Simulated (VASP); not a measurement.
# CsO2 (I4/mmm) in VASP: single point with PBEsol

Aim: the single point of CsO2 with PBEsol.

All numbers are computed with VASP 6.6.1; they aren't measurements. Logs are shortened: lines on timing, memory, paths and dates and some standing lists are left out, and cuts for length are marked.

## Step 1: The cell of the first run

Symmetry: I4/mmm, No. 139, tetragonal system. Conventional cell: a = 4.477 Å, b = 4.477 Å, c = 7.350 Å, α = 90.00°, β = 90.00°, γ = 90.00°. Cs (site symmetry 4/mmm) has 10 O at 3.08 to 3.22 Å within 4.1 Å. O (site symmetry 4mm) has 1 O at 1.19 Å within 1.6 Å.

## Step 2: Single point, PBEsol

Contents of INCAR:

```
  PREC = Accurate
  ENCUT = 600
  EDIFF = 1E-6
  ISMEAR = 1
  SIGMA = 0.1
  LREAL = F
  LASPH = T
  NELM = 120
  ALGO = Normal
  ISIF = 2
  LWAVE = F
  LCHARG = F
  GGA = PS
  NBANDS = 18
  GGA_COMPAT = F
```

Contents of KPOINTS:

```
regular mesh
0
Gamma
  3 3 3
```

Contents of POSCAR:

```
CsO2
1.0
   -2.2385000000      2.2385000000      3.6750000000
    2.2385000000     -2.2385000000      3.6750000000
    2.2385000000      2.2385000000     -3.6750000000
Cs O
1 2
Direct
    0.0000000000      0.0000000000      0.0000000000
    0.4189000000      0.4189000000      0.0000000000
    0.5811000000      0.5811000000      0.0000000000
```

Potentials or basis: VASP PAW PBE potentials, release 64 (Cs_sv, O).

Started as:

```bash
$ cat potpaw_PBE.64/Cs_sv/POTCAR potpaw_PBE.64/O/POTCAR > POTCAR
$ mpirun -np 1 vasp_std > vasp.out
```

OUTCAR:

```text
PREC = Accurate
   ENCUT = 600
   EDIFF = 1E-6
   ISMEAR = 1
   LREAL = F
   LASPH = T
   NELM = 120
   ISIF = 2
   GGA = PS

 ion  position               nearest neighbor table
   1  0.000  0.000  0.000-
   2  0.419  0.419  0.000-   3 1.19
   3  0.581  0.581  0.000-   2 1.19

  LATTYP: Found a body centered tetragonal cell.
 ALAT       =     4.4770000000
 C/A-ratio  =     1.6417243690

  Lattice vectors:

 A1 = (  -2.2385000000,   2.2385000000,   3.6750000000)
 A2 = (   2.2385000000,  -2.2385000000,   3.6750000000)
 A3 = (   2.2385000000,   2.2385000000,  -3.6750000000)

Analysis of symmetry for initial positions (statically):
=====================================================================
 Subroutine PRICEL returns:
 Original cell was already a primitive cell.

 Routine SETGRP: Setting up the symmetry group for a
 body centered tetragonal supercell.

 Subroutine GETGRP returns: Found 16 space group operations
 (whereof 16 operations were pure point group operations)
 out of a pool of 16 trial point group operations.

The static configuration has the point symmetry D_4h.

Analysis of symmetry for dynamics (positions and initial velocities):
=====================================================================
 Subroutine PRICEL returns:
 Original cell was already a primitive cell.

 Routine SETGRP: Setting up the symmetry group for a
 body centered tetragonal supercell.

 Subroutine GETGRP returns: Found 16 space group operations
 (whereof 16 operations were pure point group operations)
 out of a pool of 16 trial point group operations.

The dynamic configuration has the point symmetry D_4h.

 Subroutine INISYM returns: Found 16 space group operations
 (whereof 16 operations are pure point group operations),
 and found     1 'primitive' translations

----------------------------------------------------------------------------------------

                                     Primitive cell

  volume of cell :      73.6600

[... 62 lines left out ...]
   PREC   = accura    normal or accurate (medium, high low for compatibility)
   ISTART =      0    job   : 0-new  1-cont  2-samecut
   ICHARG =      2    charge: 1-file 2-atom 10-const
   ISPIN  =      1    spin polarized calculation?
   LNONCOLLINEAR =      F non collinear calculations
   LSORBIT =      F    spin-orbit coupling
   LASPH  =      T    aspherical Exc in radial PAW
   ENCUT  =  600.0 eV  44.10 Ry    6.64 a.u.   9.69  9.69  9.69*2*pi/ulx,y,z
   NELM   =    120;   NELMIN=  2; NELMDL= -5     # of ELM steps
   EDIFF  = 0.1E-05   stopping-criterion for ELM
   LREAL  =      F    real-space projection
   EDIFFG = 0.1E-04   stopping-criterion for IOM
   NSW    =      0    number of steps for IOM
   IBRION =     -1    ionic relax: 0-MD 1-quasi-New 2-CG
   NFREE  =      0    steps in history (QN), initial steepest desc. (CG)
   ISIF   =      2    stress and relaxation
   ISYM   =      2    0-nonsym 1-usesym 2-fastsym
   POTIM  = 0.5000    time-step for ionic-motion
   TEBEG  =    0.0;   TEEND  =   0.0 temperature during run
   PSTRESS=    0.0 pullay stress
   NELECT =      21.0000    total number of electrons
   NUPDOWN=      -1.0000    fix difference up-down
   EMIN   =  10.00;   EMAX   =-10.00  energy-range for DOS
   EFERMI =   0.00;   METHOD = LEGACY
   ISMEAR =     1;   SIGMA  =   0.10  broadening in eV -4-tet -1-fermi 0-gaus
   EFERMI_NEDOS =   21; number of points for ismear=-14 and -15
   IALGO  =     38    algorithm
   IMIX   =      4    mixing-type and parameters
     AMIX     =   0.40;   BMIX     =  1.00
     AMIX_MAG =   1.60;   BMIX_MAG =  1.00
  volume/ion in A,a.u.               =      24.55       165.69
  Fermi-wavevector in a.u.,A,eV,Ry     =   1.077467  2.036118 15.795489  1.160936
  Thomas-Fermi vector in A             =   2.213380
   LORBIT       =      0    0 simple, 1 ext, 2 COOP (PROOUT), +10 PAW based schemes
   GGA     = PS    functional components
   LHFCALC =     F    Hartree Fock is set to
   AEXX    =    0.0000 exact exchange contribution
   IVDW    =     0    specifies the selected vdW correction
   LEPSILON=     F    determine dielectric tensor
   LRPA    =     F    only Hartree local field effects (RPA)
 non-spin polarized calculation
 Methfessel and Paxton  Order N= 1 SIGMA  =   0.10
  energy-cutoff  :      600.00
  volume of cell :       73.66
 maximum number of plane-waves:      2474
   NGX = 19   NGY = 19   NGZ = 19

 number of electron      20.9999999 magnetization

 Free energy of the ion-electron system (eV)
  ---------------------------------------------------
  ext. energy  EPLUGINS =         0.00000000
  ---------------------------------------------------
  free energy    TOTEN  =       -13.15914522 eV

  energy without entropy =      -13.15826513  energy(sigma->0) =      -13.15885186

 E-fermi :   1.3383     XC(G=0):  -8.1875

 val. band max:        1.2688661568   @ k =   0.3333   0.3333  -0.0000
 cond. band min:       1.3415576850   @ k =  -0.3333   0.3333   0.3333
 fundamental gap:      0.0726915282
 Fermi energy:         1.3383068413

 k-point     1 :       0.0000    0.0000    0.0000
  band No.  band energies     occupation
      1     -25.6367      2.00000
      2     -20.2949      2.00000
      3     -12.3938      2.00000
      4      -7.2705      2.00000
      5      -7.2705      2.00000
      6      -6.8627      2.00000
[... 103 lines left out ...]
      5      -7.4629      2.00000
      6      -7.4629      2.00000
[... 10 lines left out ...]
     17       8.4690      0.00000
     18      11.0050      0.00000

------------------------ aborting loop because EDIFF is reached ----------------------------------------

  FORCE on cell =-STRESS in cart. coord.  units (eV):
  Direction    XX          YY          ZZ          XY          YZ          ZX
  --------------------------------------------------------------------------------------
  -------------------------------------------------------------------------------------
  Total       -0.9208182     -0.9208182     10.8814186      0.0000000     -0.0000000      0.0000000
  in kB      -20.0287082    -20.0287082    236.6816394      0.0000000     -0.0000000      0.0000000
  external PRESSURE =      65.5414077 kB  Pullay stress =       0.0000000 kB

 VOLUME and BASIS-vectors are now :
 -----------------------------------------------------------------------------
  energy-cutoff  :      600.00
  volume of cell :       73.66
      direct lattice vectors                 reciprocal lattice vectors
    -2.238500000  2.238500000  3.675000000     0.000000000  0.223363860  0.136054422
     2.238500000 -2.238500000  3.675000000     0.223363860  0.000000000  0.136054422
     2.238500000  2.238500000 -3.675000000     0.223363860  0.223363860  0.000000000

 POSITION                                       TOTAL-FORCE (eV/Angst)
 -----------------------------------------------------------------------------------
      0.00000      0.00000      0.00000        -0.000000     -0.000000     -0.000000
      0.00000      0.00000      3.07892         0.000000      0.000000    -10.170417
      0.00000      0.00000      4.27108        -0.000000     -0.000000     10.170417
 -----------------------------------------------------------------------------------
    total drift:                               -0.000000     -0.000000      0.000000

  FREE ENERGIE OF THE ION-ELECTRON SYSTEM (eV)
  ---------------------------------------------------
  free  energy   TOTEN  =       -13.1591452224 eV

  energy  without entropy=      -13.1582651306  energy(sigma->0) =      -13.15885186
```

stdout:

```text
POSCAR found type information on POSCAR CsO
 POSCAR found :  2 types and       3 ions
 scaLAPACK will be used
 -----------------------------------------------------------------------------
|                                                                             |
|                                                                             |
|     You enforced a specific xc type in the INCAR file but a different       |
|     I HOPE YOU KNOW WHAT YOU ARE DOING!                                     |
|                                                                             |
 -----------------------------------------------------------------------------

 LDA part: xc-table for (Slater+PW92), standard interpolation
 POSCAR, INCAR and KPOINTS ok, starting setup
 FFT: planning ... GRIDC
 FFT: planning ... GRID_SOFT
 FFT: planning ... GRID
 WAVECAR not read
 entering main loop
```

Wall time 12 s (1 thread of Intel Xeon 8481C, shared host); peak memory 0.23 GiB.

What came out:

| Quantity | Value |
| --- | --- |
| Free energy | -13.1591 eV |
| Pressure | 6.6 GPa |
| Largest force | 10.170 eV/Å |
| Band gap on the k mesh | zero (an odd number of electrons rules out a gap without spin polarisation) |

Forces in eV/Å, atoms in the order of the input:
```
Cs    0.000   0.000   0.000
O     0.000   0.000 -10.170
O     0.000   0.000  10.170
```

Caveat: the k points lie up to 0.55 Å⁻¹ apart, too coarse for converged energies and pressures of a metal; the standard files for N, O and F lose accuracy on very short bonds; the PAW data sets were made with another functional, which shifts forces and pressure a little; spin-orbit coupling is left out, which moves the levels of the heavy elements; an odd number of electrons without spin polarisation forces a metal; a magnetic or distorted state may lie lower.

The gap in the log of VASP goes by the Fermi energy; the results here count the filled bands.